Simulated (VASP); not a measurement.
# AcClO (P4/nmm) in VASP: notebook

Runs on AcClO. Level: LDA. Tasks: single point.

Everything below comes from runs of VASP 6.6.1. Logs are shortened: lines on timing, memory, paths and dates and some standing lists are left out, and cuts for length are marked.

### 1 The cell of the first run

The structure is tetragonal, space group P4/nmm (No. 129). The conventional cell has a = 4.205 Å, b = 4.205 Å, c = 7.053 Å, α = 90.00°, β = 90.00°, γ = 90.00°. Within 3.3 Å of Ac (site symmetry 4mm) lie 4 O at 2.45 Å and 5 Cl at 3.20 to 3.26 Å. Cl (site symmetry 4mm) has 6 Ac at 3.20 to 3.85 Å and 4 O at 3.34 Å and 8 Cl at 3.51 to 4.20 Å within 4.3 Å. O (site symmetry -4m2) has 4 Ac at 2.45 Å and 4 O at 2.97 Å within 3.2 Å.

### 2 Single point, LDA

INCAR

```
SYSTEM = AcClO
PREC = Accurate ; ENCUT = 520
EDIFF = 1E-7 ; ISMEAR = 0
SIGMA = 0.01 ; LREAL = .FALSE.
LASPH = .TRUE. ; NELM = 80
ALGO = Normal ; ISIF = 2
LWAVE = .FALSE. ; LCHARG = .FALSE.
GGA = CA ; NBANDS = 33
```

KPOINTS

```
Automatic mesh
0
G
  6 6 4
  0 0 0
```

POSCAR

```
AcClO
1.0
    4.2046073357      0.0000000000      0.0000000000
    0.0000000000      4.2046073357      0.0000000000
    0.0000000000      0.0000000000      7.0528532281
Ac Cl O
2 2 2
Direct
    0.0000000000      0.5000000000      0.1785533142
    0.5000000000      0.0000000000      0.8214466858
    0.0000000000      0.5000000000      0.6320672851
    0.5000000000      0.0000000000      0.3679327149
    0.0000000000      0.0000000000      0.0000000000
    0.5000000000      0.5000000000      0.0000000000
```

Potentials or basis: VASP PAW LDA potentials, release 64 (Ac, Cl, O).

The run is started by

```console
$ cat potpaw_LDA.64/Ac/POTCAR potpaw_LDA.64/Cl/POTCAR potpaw_LDA.64/O/POTCAR > POTCAR
$ mpirun -np 1 vasp_std > vasp.out
```

OUTCAR:

```text
SYSTEM = AcClO
   PREC = Accurate
   ENCUT = 520
   EDIFF = 1E-7
   ISMEAR = 0
   LREAL = .FALSE.
   LASPH = .TRUE.
   NELM = 80
   ISIF = 2
   GGA = CA

 ion  position               nearest neighbor table
   1  0.000  0.500  0.179-   5 2.45   6 2.45   5 2.45   6 2.45
   2  0.500  0.000  0.821-   5 2.45   6 2.45   6 2.45   5 2.45
   3  0.000  0.500  0.632-
   4  0.500  0.000  0.368-
   5  0.000  0.000  0.000-   1 2.45   2 2.45   1 2.45   2 2.45
   6  0.500  0.500  0.000-   1 2.45   2 2.45   2 2.45   1 2.45

  LATTYP: Found a simple tetragonal cell.
 ALAT       =     4.2046073357
 C/A-ratio  =     1.6774106748

  Lattice vectors:

 A1 = (   4.2046073357,   0.0000000000,   0.0000000000)
 A2 = (   0.0000000000,   4.2046073357,   0.0000000000)
 A3 = (   0.0000000000,   0.0000000000,   7.0528532281)

Analysis of symmetry for initial positions (statically):
=====================================================================
 Subroutine PRICEL returns:
 Original cell was already a primitive cell.

 Routine SETGRP: Setting up the symmetry group for a
 simple tetragonal supercell.

 Subroutine GETGRP returns: Found 16 space group operations
 (whereof  8 operations were pure point group operations)
 out of a pool of 16 trial point group operations.

The static configuration has the point symmetry D_2d.
 The point group associated with its full space group is D_4h.

Analysis of symmetry for dynamics (positions and initial velocities):
=====================================================================
 Subroutine PRICEL returns:
 Original cell was already a primitive cell.

 Routine SETGRP: Setting up the symmetry group for a
 simple tetragonal supercell.

 Subroutine GETGRP returns: Found 16 space group operations
 (whereof  8 operations were pure point group operations)
 out of a pool of 16 trial point group operations.

The dynamic configuration has the point symmetry D_2d.
 The point group associated with its full space group is D_4h.

 Subroutine INISYM returns: Found 16 space group operations
 (whereof  8 operations are pure point group operations),
 and found     1 'primitive' translations

----------------------------------------------------------------------------------------

                                     Primitive cell

  volume of cell :     124.6854

  direct lattice vectors                    reciprocal lattice vectors
     4.204607336  0.000000000  0.000000000     0.237834337  0.000000000  0.000000000
     0.000000000  4.204607336  0.000000000     0.000000000  0.237834337  0.000000000
     0.000000000  0.000000000  7.052853228     0.000000000  0.000000000  0.141786589

  length of vectors
     4.204607336  4.204607336  7.052853228     0.237834337  0.237834337  0.141786589

  position of ions in fractional coordinates (direct lattice)
     0.000000000  0.500000000  0.178553314
     0.500000000  0.000000000  0.821446686
     0.000000000  0.500000000  0.632067285
     0.500000000  0.000000000  0.367932715
     0.000000000  0.000000000  0.000000000
     0.500000000  0.500000000  0.000000000

  ion indices of the primitive-cell ions
   primitive index   ion index
                 1           1
                 2           2
                 3           3
                 4           4
                 5           5
                 6           6

----------------------------------------------------------------------------------------

 KPOINTS: Automatic mesh

Automatic generation of k-mesh.
 Grid dimensions read from file:
 generate k-points for:    6    6    4

 Generating k-lattice:

  Cartesian coordinates                     Fractional coordinates (reciprocal lattice)
     0.039639056  0.000000000  0.000000000     0.166666667  0.000000000  0.000000000
     0.000000000  0.039639056  0.000000000     0.000000000  0.166666667  0.000000000
     0.000000000  0.000000000  0.035446647     0.000000000  0.000000000  0.250000000

  Length of vectors
     0.039639056  0.039639056  0.035446647

  Shift w.r.t. Gamma in fractional coordinates (k-lattice)
     0.000000000  0.000000000  0.000000000

 Subroutine IBZKPT returns following result:
 ===========================================

 Found     30 irreducible k-points:

 Following reciprocal coordinates:
            Coordinates               Weight
  0.000000  0.000000  0.000000      1.000000
  0.166667  0.000000  0.000000      4.000000
  0.333333  0.000000  0.000000      4.000000
  0.500000  0.000000  0.000000      2.000000
  0.166667  0.166667  0.000000      4.000000
  0.333333  0.166667  0.000000      8.000000
[... 16 lines left out ...]
  0.333333  0.000000  0.500000      4.000000
  0.500000  0.000000  0.500000      2.000000
 [... further k-points ...]
   k-points           NKPTS =     30   k-points in BZ     NKDIM =     30   number of bands    NBANDS=     33
   number of dos      NEDOS =    301   number of ions     NIONS =      6
   total plane-waves  NPLWV =  55296
   dimension x,y,z NGX =    32 NGY =   32 NGZ =   54
   dimension x,y,z NGXF=    64 NGYF=   64 NGZF=  108
   ions per type =               2   2   2
   NGX,Y,Z   is equivalent  to a cutoff of  12.65, 12.65, 12.73 a.u.
   NGXF,Y,Z  is equivalent  to a cutoff of  25.30, 25.30, 25.46 a.u.
 SYSTEM =  AcClO
   PREC   = accura    normal or accurate (medium, high low for compatibility)
   ISTART =      0    job   : 0-new  1-cont  2-samecut
   ICHARG =      2    charge: 1-file 2-atom 10-const
   ISPIN  =      1    spin polarized calculation?
   LNONCOLLINEAR =      F non collinear calculations
   LSORBIT =      F    spin-orbit coupling
   LASPH  =      T    aspherical Exc in radial PAW
   ENCUT  =  520.0 eV  38.22 Ry    6.18 a.u.   7.82  7.82 13.11*2*pi/ulx,y,z
   NELM   =     80;   NELMIN=  2; NELMDL= -5     # of ELM steps
   EDIFF  = 0.1E-06   stopping-criterion for ELM
   LREAL  =      F    real-space projection
   EDIFFG = 0.1E-05   stopping-criterion for IOM
   NSW    =      0    number of steps for IOM
   IBRION =     -1    ionic relax: 0-MD 1-quasi-New 2-CG
   NFREE  =      0    steps in history (QN), initial steepest desc. (CG)
   ISIF   =      2    stress and relaxation
   ISYM   =      2    0-nonsym 1-usesym 2-fastsym
   POTIM  = 0.5000    time-step for ionic-motion
   TEBEG  =    0.0;   TEEND  =   0.0 temperature during run
   PSTRESS=    0.0 pullay stress
   NELECT =      48.0000    total number of electrons
   NUPDOWN=      -1.0000    fix difference up-down
   EMIN   =  10.00;   EMAX   =-10.00  energy-range for DOS
   EFERMI =   0.00;   METHOD = LEGACY
   ISMEAR =     0;   SIGMA  =   0.01  broadening in eV -4-tet -1-fermi 0-gaus
   EFERMI_NEDOS =   21; number of points for ismear=-14 and -15
   IALGO  =     38    algorithm
   IMIX   =      4    mixing-type and parameters
     AMIX     =   0.40;   BMIX     =  1.00
     AMIX_MAG =   1.60;   BMIX_MAG =  1.00
  volume/ion in A,a.u.               =      20.78       140.24
  Fermi-wavevector in a.u.,A,eV,Ry     =   1.190922  2.250516 19.297079  1.418295
  Thomas-Fermi vector in A             =   2.326996
   LORBIT       =      0    0 simple, 1 ext, 2 COOP (PROOUT), +10 PAW based schemes
   GGA     = CA    functional components
   LHFCALC =     F    Hartree Fock is set to
   AEXX    =    0.0000 exact exchange contribution
   IVDW    =     0    specifies the selected vdW correction
   LEPSILON=     F    determine dielectric tensor
   LRPA    =     F    only Hartree local field effects (RPA)
 non-spin polarized calculation
 Gauss-broadening in eV      SIGMA  =   0.01
  energy-cutoff  :      520.00
  volume of cell :      124.69
 maximum number of plane-waves:      3402
 NGX is ok and might be reduce to    32
   NGX = 15   NGY = 15   NGZ = 27

 number of electron      47.9999993 magnetization

 Free energy of the ion-electron system (eV)
  ---------------------------------------------------
  ext. energy  EPLUGINS =         0.00000000
  ---------------------------------------------------
  free energy    TOTEN  =       -44.80440543 eV

  energy without entropy =      -44.80440543  energy(sigma->0) =      -44.80440543

 E-fermi :   3.7217     XC(G=0): -10.4907

 val. band max:        3.6446377129   @ k =   0.1667   0.1667   0.0000
 cond. band min:       7.8303400066   @ k =   0.0000   0.0000   0.0000
 fundamental gap:      4.1857022937
 Fermi energy:         3.7216730201

 k-point     1 :       0.0000    0.0000    0.0000
  band No.  band energies     occupation
      1     -28.1230      2.00000
      2     -27.9858      2.00000
      3     -12.5130      2.00000
      4     -11.4087      2.00000
      5     -10.2560      2.00000
      6      -9.5967      2.00000
[... 25 lines left out ...]
     32      11.1932      0.00000
     33      11.3960      0.00000

 k-point     2 :       0.1667    0.0000    0.0000
  band No.  band energies     occupation
      1     -28.1068      2.00000
      2     -27.9877      2.00000
      3     -12.5390      2.00000
      4     -11.6775      2.00000
      5     -10.2721      2.00000
      6      -9.6894      2.00000
[... 25 lines left out ...]
     32      10.8106      0.00000
     33      11.3043      0.00000

 k-point     3 :       0.3333    0.0000    0.0000
  band No.  band energies     occupation
      1     -28.0675      2.00000
      2     -27.9985      2.00000
      3     -12.5788      2.00000
      4     -12.1690      2.00000
      5     -10.2011      2.00000
      6      -9.7959      2.00000
[... 25 lines left out ...]
     32      10.7895      0.00000
     33      11.2520      0.00000

 k-point     4 :       0.5000    0.0000    0.0000
  band No.  band energies     occupation
      1     -28.0258      2.00000
      2     -28.0258      2.00000
      3     -12.4961      2.00000
      4     -12.4961      2.00000
      5      -9.9901      2.00000
      6      -9.9901      2.00000
[... 25 lines left out ...]
     32      10.9482      0.00000
     33      11.5079      0.00000

 k-point     5 :       0.1667    0.1667    0.0000
  band No.  band energies     occupation
      1     -28.0919      2.00000
      2     -27.9885      2.00000
      3     -12.5734      2.00000
      4     -11.8769      2.00000
      5     -10.2508      2.00000
      6      -9.7844      2.00000
[... 604 lines left out ...]
 k-point    22 :       0.1667    0.0000    0.5000
  band No.  band energies     occupation
      1     -28.1054      2.00000
      2     -27.9892      2.00000
      3     -12.5431      2.00000
      4     -11.6823      2.00000
      5     -10.3444      2.00000
      6      -9.6305      2.00000
[... 25 lines left out ...]
     32      11.1502      0.00000
     33      11.4439      0.00000

 k-point    23 :       0.3333    0.0000    0.5000
  band No.  band energies     occupation
      1     -28.0666      2.00000
      2     -27.9993      2.00000
      3     -12.5990      2.00000
      4     -12.1873      2.00000
      5     -10.1480      2.00000
      6      -9.7432      2.00000
[... 25 lines left out ...]
     32      11.4044      0.00000
     33      11.4878      0.00000

 k-point    24 :       0.5000    0.0000    0.5000
  band No.  band energies     occupation
      1     -28.0258      2.00000
      2     -28.0258      2.00000
      3     -12.5201      2.00000
      4     -12.5201      2.00000
      5      -9.8974      2.00000
      6      -9.8974      2.00000
[... 25 lines left out ...]
     32      11.2014      0.00000
     33      11.8766      0.00000

 [... further k-points ...]

------------------------ aborting loop because EDIFF is reached ----------------------------------------

  FORCE on cell =-STRESS in cart. coord.  units (eV):
  Direction    XX          YY          ZZ          XY          YZ          ZX
  --------------------------------------------------------------------------------------
  -------------------------------------------------------------------------------------
  Total       -1.6840907     -1.6840907     -1.7108754      0.0000000      0.0000000      0.0000000
  in kB      -21.6401536    -21.6401536    -21.9843303      0.0000000      0.0000000      0.0000000
  external PRESSURE =     -21.7548792 kB  Pullay stress =       0.0000000 kB

 VOLUME and BASIS-vectors are now :
 -----------------------------------------------------------------------------
  energy-cutoff  :      520.00
  volume of cell :      124.69
      direct lattice vectors                 reciprocal lattice vectors
     4.204607336  0.000000000  0.000000000     0.237834337  0.000000000  0.000000000
     0.000000000  4.204607336  0.000000000     0.000000000  0.237834337  0.000000000
     0.000000000  0.000000000  7.052853228     0.000000000  0.000000000  0.141786589

 POSITION                                       TOTAL-FORCE (eV/Angst)
 -----------------------------------------------------------------------------------
      0.00000      2.10230      1.25931         0.000000     -0.000000      0.029041
      2.10230      0.00000      5.79354        -0.000000     -0.000000     -0.029041
      0.00000      2.10230      4.45788         0.000000     -0.000000     -0.001775
      2.10230      0.00000      2.59498         0.000000     -0.000000      0.001775
      0.00000      0.00000      0.00000         0.000000      0.000000     -0.000000
      2.10230      2.10230      0.00000         0.000000     -0.000000     -0.000000
 -----------------------------------------------------------------------------------
    total drift:                                0.000000     -0.000000     -0.000000

  FREE ENERGIE OF THE ION-ELECTRON SYSTEM (eV)
  ---------------------------------------------------
  free  energy   TOTEN  =       -44.8044054314 eV

  energy  without entropy=      -44.8044054314  energy(sigma->0) =      -44.80440543
```

Run time: 2.5 min. Hardware: 1 thread of Intel Xeon Platinum 8488C (Sapphire Rapids), shared host; peak memory 0.27 GiB.

What came out:

```
Free energy            : -44.8044 eV
Pressure               : -2.2 GPa
Largest force          : 0.029 eV/Å
Band gap on the k mesh : 4.19 eV (least direct gap 4.19 eV)
```

Forces on the atoms (eV/Å):
```
Ac   0.000  0.000  0.029
Ac   0.000  0.000 -0.029
Cl   0.000  0.000 -0.002
Cl   0.000  0.000  0.002
O    0.000  0.000  0.000
O    0.000  0.000  0.000
```

Levels at points of the mesh, in eV from the valence-band top:
```
           k point  band 20  band 21  band 22  band 23  band 24  band 25  band 26  band 27  band 28  band 29
(0.00, 0.00, 0.00)    -1.11    -1.11    -0.46    -0.01    -0.01     4.19     4.94     5.72     6.11     6.26
(0.50, 0.00, 0.00)    -1.20    -1.10    -1.10    -0.45    -0.45     5.59     5.59     6.07     6.07     7.09
(0.50, 0.50, 0.00)    -1.29    -0.69    -0.69    -0.18    -0.18     6.03     6.03     6.83     6.83     7.70
(0.00, 0.00, 0.50)    -1.01    -0.94    -0.94    -0.13    -0.13     5.05     5.12     5.94     6.22     6.36
(0.50, 0.00, 0.50)    -0.89    -0.68    -0.68    -0.49    -0.49     5.66     5.66     6.75     6.75     7.02
(0.50, 0.50, 0.50)    -0.69    -0.49    -0.49    -0.18    -0.18     6.58     6.58     6.71     6.71     7.61
```

Caveat: spin-orbit coupling is left out, which moves the levels of the heavy elements. A k mesh can miss the band edges.

### 3 Single point, LDA

This run uses another cell than the first one, of 22.38 Å³/atom.

INCAR

```
PREC = Accurate
ENCUT = 520
EDIFF = 1E-6
ISMEAR = 0
SIGMA = 0.01
LREAL = F
LASPH = T
NELM = 80
ALGO = Normal
ISIF = 2
LWAVE = F
LCHARG = F
NBANDS = 33
```

KPOINTS

```
Automatic mesh
0
Gamma
  6 6 4
```

POSCAR

```
AcClO
1.0
    4.2487259619      0.0000000000      0.0000000000
    0.0000000000      4.2487259619      0.0000000000
    0.0000000000      0.0000000000      7.4384590399
Ac Cl O
2 2 2
Direct
    0.0000000000      0.5000000000      0.1697955773
    0.5000000000      0.0000000000      0.8302044227
    0.0000000000      0.5000000000      0.6418433476
    0.5000000000      0.0000000000      0.3581566524
    0.0000000000      0.0000000000      0.0000000000
    0.5000000000      0.5000000000      0.0000000000
```

Potentials or basis: VASP PAW LDA potentials, release 64 (Ac, Cl, O).

The run is started by

```console
$ cat potpaw_LDA.64/Ac/POTCAR potpaw_LDA.64/Cl/POTCAR potpaw_LDA.64/O/POTCAR > POTCAR
$ mpirun -np 1 vasp_std > vasp.out
```

Wall time 3.1 min (1 thread of Intel Xeon Platinum 8488C (Sapphire Rapids), shared host); peak memory 0.27 GiB.

Results (log left out):

```yaml
Free_energy: -44.5482 eV
Pressure: -5.6 GPa
Largest_force: 0.028 eV/Å
Band_gap_on_the_k_mesh: 4.47 eV
```

Forces on the atoms (eV/Å):
```
Ac   0.000  0.000  0.028
Ac   0.000  0.000 -0.028
Cl   0.000  0.000 -0.001
Cl   0.000  0.000  0.001
O    0.000  0.000  0.000
O    0.000  0.000  0.000
```

Levels at points of the mesh, in eV from the valence-band top:
| k point | band 22 | band 23 | band 24 | band 25 | band 26 | band 27 |
| --- | --- | --- | --- | --- | --- | --- |
| (0.00, 0.00, 0.00) | -0.30 | 0.00 | 0.00 | 4.47 | 4.61 | 5.43 |
| (0.50, 0.00, 0.00) | -0.99 | -0.43 | -0.43 | 5.58 | 5.58 | 5.83 |
| (0.50, 0.50, 0.00) | -0.68 | -0.20 | -0.20 | 5.79 | 5.79 | 6.69 |
| (0.00, 0.00, 0.50) | -0.81 | -0.13 | -0.13 | 5.02 | 5.42 | 5.66 |
| (0.50, 0.00, 0.50) | -0.68 | -0.44 | -0.44 | 5.62 | 5.62 | 6.75 |
| (0.50, 0.50, 0.50) | -0.56 | -0.20 | -0.20 | 6.48 | 6.48 | 6.53 |

Caveat: the cell stands under tension; spin-orbit coupling is left out, which moves the levels of the heavy elements.
